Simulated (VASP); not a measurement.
# Na2WO4 (Fd-3m) in VASP: notebook, part 2 of 2

VASP 6.6.1.

### 3 Relaxation of cell and atoms, PBEsol

This run uses another cell than the first one, of 14.09 Å³/atom.

File INCAR:

```
  ALGO = Normal
  EDIFF = 1E-7
  EDIFFG = -0.005
  ENCUT = 600
  GGA = PS
  GGA_COMPAT = F
  IBRION = 2
  ISIF = 3
  ISMEAR = 0
  LASPH = T
  LCHARG = F
  LREAL = F
  LWAVE = F
  NELM = 120
  NELMIN = 4
  NSW = 70
  PREC = Accurate
  SIGMA = 0.02
```

File KPOINTS:

```
k-points
0
Gamma
  4 4 4
```

File POSCAR:

```
Na2WO4
1.0
    0.0000000000      4.6203413774      4.6203413774
    4.6203413774      0.0000000000      4.6203413774
    4.6203413774      4.6203413774      0.0000000000
Na W O
4 2 8
Direct
    0.6250000000      0.6250000000      0.6250000000
    0.1250000000      0.6250000000      0.6250000000
    0.6250000000      0.6250000000      0.1250000000
    0.6250000000      0.1250000000      0.6250000000
    0.0000000000      0.0000000000      0.0000000000
    0.2500000000      0.2500000000      0.2500000000
    0.8876637654      0.8876637654      0.8876637654
    0.9129912963      0.3623362346      0.3623362346
    0.8876637654      0.8876637654      0.3370087037
    0.3623362346      0.9129912963      0.3623362346
    0.3370087037      0.8876637654      0.8876637654
    0.3623362346      0.3623362346      0.3623362346
    0.8876637654      0.3370087037      0.8876637654
    0.3623362346      0.3623362346      0.9129912963
```

Potentials or basis: VASP PAW PBE potentials, release 64 (Na_pv, W_sv, O).

Command:

```bash
$ cat potpaw_PBE.64/Na_pv/POTCAR potpaw_PBE.64/W_sv/POTCAR potpaw_PBE.64/O/POTCAR > POTCAR
$ mpirun -np 1 vasp_std > vasp.out
```

OUTCAR:

```text
EDIFF = 1E-7
   EDIFFG = -0.005
   ENCUT = 600
   GGA = PS
   IBRION = 2
   ISIF = 3
   ISMEAR = 0
   LASPH = T
   LREAL = F
   NELM = 120
   NELMIN = 4
   NSW = 70
   PREC = Accurate

 ion  position               nearest neighbor table
   1  0.625  0.625  0.625-
   2  0.125  0.625  0.625-
   3  0.625  0.625  0.125-
   4  0.625  0.125  0.625-
   5  0.000  0.000  0.000-   9 1.80  11 1.80  13 1.80   7 1.80
   6  0.250  0.250  0.250-   8 1.80  10 1.80  14 1.80  12 1.80
   7  0.888  0.888  0.888-   5 1.80
   8  0.913  0.362  0.362-   6 1.80
   9  0.888  0.888  0.337-   5 1.80
  10  0.362  0.913  0.362-   6 1.80
  11  0.337  0.888  0.888-   5 1.80
  12  0.362  0.362  0.362-   6 1.80
  13  0.888  0.337  0.888-   5 1.80
  14  0.362  0.362  0.913-   6 1.80

  LATTYP: Found a face centered cubic cell.
 ALAT       =     9.2406827548

  Lattice vectors:

 A1 = (   0.0000000000,   4.6203413774,   4.6203413774)
 A2 = (   4.6203413774,   0.0000000000,   4.6203413774)
 A3 = (   4.6203413774,   4.6203413774,   0.0000000000)

Analysis of symmetry for initial positions (statically):
=====================================================================
[... 184 lines left out ...]

------------------------ aborting loop because EDIFF is reached ----------------------------------------

  FORCE on cell =-STRESS in cart. coord.  units (eV):
  Direction    XX          YY          ZZ          XY          YZ          ZX
  --------------------------------------------------------------------------------------
  -------------------------------------------------------------------------------------
  Total       -2.3590603     -2.3590603     -2.3590603      0.0000000      0.0000000     -0.0000000
  in kB      -19.1600850    -19.1600850    -19.1600850      0.0000000      0.0000000     -0.0000000
  external PRESSURE =     -19.1600850 kB  Pullay stress =       0.0000000 kB
[... 125 lines left out ...]
  FREE ENERGIE OF THE ION-ELECTRON SYSTEM (eV)
  ---------------------------------------------------
  free  energy   TOTEN  =      -104.7454173144 eV

  energy  without entropy=     -104.7454173144  energy(sigma->0) =     -104.74541731

[... ionic steps 4 to 8 ...]

--------------------------------------- Ionic step        9  -------------------------------------------

 number of electron     103.9999999 magnetization

------------------------ aborting loop because EDIFF is reached ----------------------------------------
[... 91 lines left out ...]
--------------------------------------- Ionic step       11  -------------------------------------------

 number of electron     103.9999999 magnetization

 Free energy of the ion-electron system (eV)
  ---------------------------------------------------
  ext. energy  EPLUGINS =         0.00000000
  ---------------------------------------------------
  free energy    TOTEN  =      -104.77803756 eV

  energy without entropy =     -104.77803756  energy(sigma->0) =     -104.77803756

 E-fermi :   0.5620     XC(G=0):  -9.8757

 val. band max:        0.3966689007   @ k =   0.0000   0.0000   0.0000
 cond. band min:       5.3432552374   @ k =   0.0000   0.0000   0.0000
 fundamental gap:      4.9465863367
 Fermi energy:         0.5620434890

 k-point     1 :       0.0000    0.0000    0.0000
  band No.  band energies     occupation
      1     -72.5949      2.00000
      2     -72.5945      2.00000
      3     -37.0273      2.00000
      4     -37.0273      2.00000
      5     -37.0273      2.00000
      6     -37.0205      2.00000
[... 550 lines left out ...]
  FREE ENERGIE OF THE ION-ELECTRON SYSTEM (eV)
  ---------------------------------------------------
  free  energy   TOTEN  =      -104.7780375569 eV

  energy  without entropy=     -104.7780375569  energy(sigma->0) =     -104.77803756

 reached required accuracy - stopping structural energy minimisation
```

OSZICAR:

```text
N       E                     dE             d eps       ncg     rms          rms(c)
DAV:   1     0.152347916898E+04    0.15235E+04   -0.57621E+04  1000   0.213E+03
DAV:   2     0.116310110892E+03   -0.14072E+04   -0.13617E+04  1080   0.613E+02
DAV:   3    -0.110847296311E+03   -0.22716E+03   -0.22317E+03  1126   0.233E+02
DAV:   4    -0.125188130056E+03   -0.14341E+02   -0.14188E+02  1136   0.609E+01
[... 109 lines left out ...]
DAV:   3    -0.104778038609E+03    0.43156E-05   -0.25807E-05  1080   0.216E-02    0.117E-02
DAV:   4    -0.104778038092E+03    0.51676E-06   -0.17559E-06  1196   0.807E-03    0.107E-02
DAV:   5    -0.104778037708E+03    0.38360E-06   -0.67282E-07   986   0.474E-03    0.295E-03
DAV:   6    -0.104778037544E+03    0.16451E-06   -0.63254E-07   894   0.343E-03    0.506E-04
DAV:   7    -0.104778037557E+03   -0.13215E-07   -0.49267E-08   514   0.163E-03
  11 F= -.10477804E+03 E0= -.10477804E+03  d E =-.649812E-05
```

CONTCAR:

```text
Na2WO4
   1.00000000000000
     0.0000000000000000    4.5566790957830756    4.5566790957830756
     4.5566790957830756    0.0000000000000000    4.5566790957830756
     4.5566790957830756    4.5566790957830756   -0.0000000000000000
  Na              W               O
     4     2     8
Direct
[... 18 lines left out ...]
  0.00000000E+00  0.00000000E+00  0.00000000E+00
  0.00000000E+00  0.00000000E+00  0.00000000E+00
  0.00000000E+00  0.00000000E+00  0.00000000E+00
  0.00000000E+00  0.00000000E+00  0.00000000E+00
  0.00000000E+00  0.00000000E+00  0.00000000E+00
  0.00000000E+00  0.00000000E+00  0.00000000E+00
  0.00000000E+00  0.00000000E+00  0.00000000E+00
  0.00000000E+00  0.00000000E+00  0.00000000E+00
  0.00000000E+00  0.00000000E+00  0.00000000E+00
  0.00000000E+00  0.00000000E+00  0.00000000E+00
  0.00000000E+00  0.00000000E+00  0.00000000E+00
```

It took 40 min on 1 thread of Intel Xeon 8259CL, shared host; peak memory 0.48 GiB.

What came out:

```
Free energy                           : -104.7780 eV
Relaxed volume                        : 13.52 Å³/atom
Relaxed cell                          : a = 6.444 Å, b = 6.444 Å, c = 6.444 Å, α = 60.00°, β = 60.00°, γ = 60.00°
Space group after relaxing (to 0.1 Å) : Fd-3m (No. 227)
Energy gained by relaxing             : 3.9 meV/atom
Ionic steps                           : 11
Pressure after relaxing               : 0.0 GPa
Largest force after relaxing          : 0.004 eV/Å
Band gap on the k mesh                : 4.95 eV
```

Forces on the atoms (eV/Å):
```
Na   0.000  0.000  0.000
Na   0.000  0.000  0.000
Na   0.000  0.000  0.000
Na   0.000  0.000  0.000
W    0.000  0.000  0.000
W    0.000  0.000  0.000
O    0.002  0.002  0.002
O   -0.002  0.002  0.002
O   -0.002 -0.002  0.002
O    0.002 -0.002  0.002
O    0.002 -0.002 -0.002
O   -0.002 -0.002 -0.002
O   -0.002  0.002 -0.002
O    0.002  0.002 -0.002
```

Step by step:
| step | energy change (eV) | largest force (eV/Å) | pressure (GPa) | volume (Å³) |
| --- | --- | --- | --- | --- |
| 1 | 0.0000 | 0.0464 | -1.92 | 197.27 |
| 2 | -0.0188 | 0.5818 | 1.09 | 192.49 |
| 3 | -0.0216 | 0.4372 | 0.26 | 193.75 |
| 4 | -0.0414 | 0.2798 | 0.18 | 192.00 |
| 5 | -0.0533 | 0.0487 | 0.10 | 188.35 |
| 6 | -0.0542 | 0.0212 | 0.11 | 189.12 |
| 7 | -0.0542 | 0.0129 | 0.11 | 189.02 |
| 8 | -0.0542 | 0.0095 | -0.02 | 189.21 |
| 9 | -0.0542 | 0.0072 | -0.01 | 189.19 |
| 10 | -0.0542 | 0.0066 | 0.00 | 189.19 |
| 11 | -0.0542 | 0.0041 | 0.00 | 189.22 |

Final structure:
```
Na W O
1.0
     0.00000    4.55668    4.55668
     4.55668    0.00000    4.55668
     4.55668    4.55668    0.00000
Na W O
4 2 8
Cartesian
  5.6958 5.6958 5.6958
  5.6958 3.4175 3.4175
  3.4175 3.4175 5.6958
  3.4175 5.6958 3.4175
  4.5567 0.0000 4.5567
  2.2783 2.2783 2.2783
  8.0767 8.0767 8.0767
  3.3150 5.7984 5.7984
  5.5933 5.5933 8.0767
  5.7984 3.3150 5.7984
  8.0767 5.5933 5.5933
  3.3150 3.3150 3.3150
  5.5933 8.0767 5.5933
  5.7984 5.7984 3.3150
```

Caveat: the PAW data sets were made with another functional, which shifts forces and pressure a little; spin-orbit coupling is left out, which moves the levels of the heavy elements. A k mesh can miss the band edges.
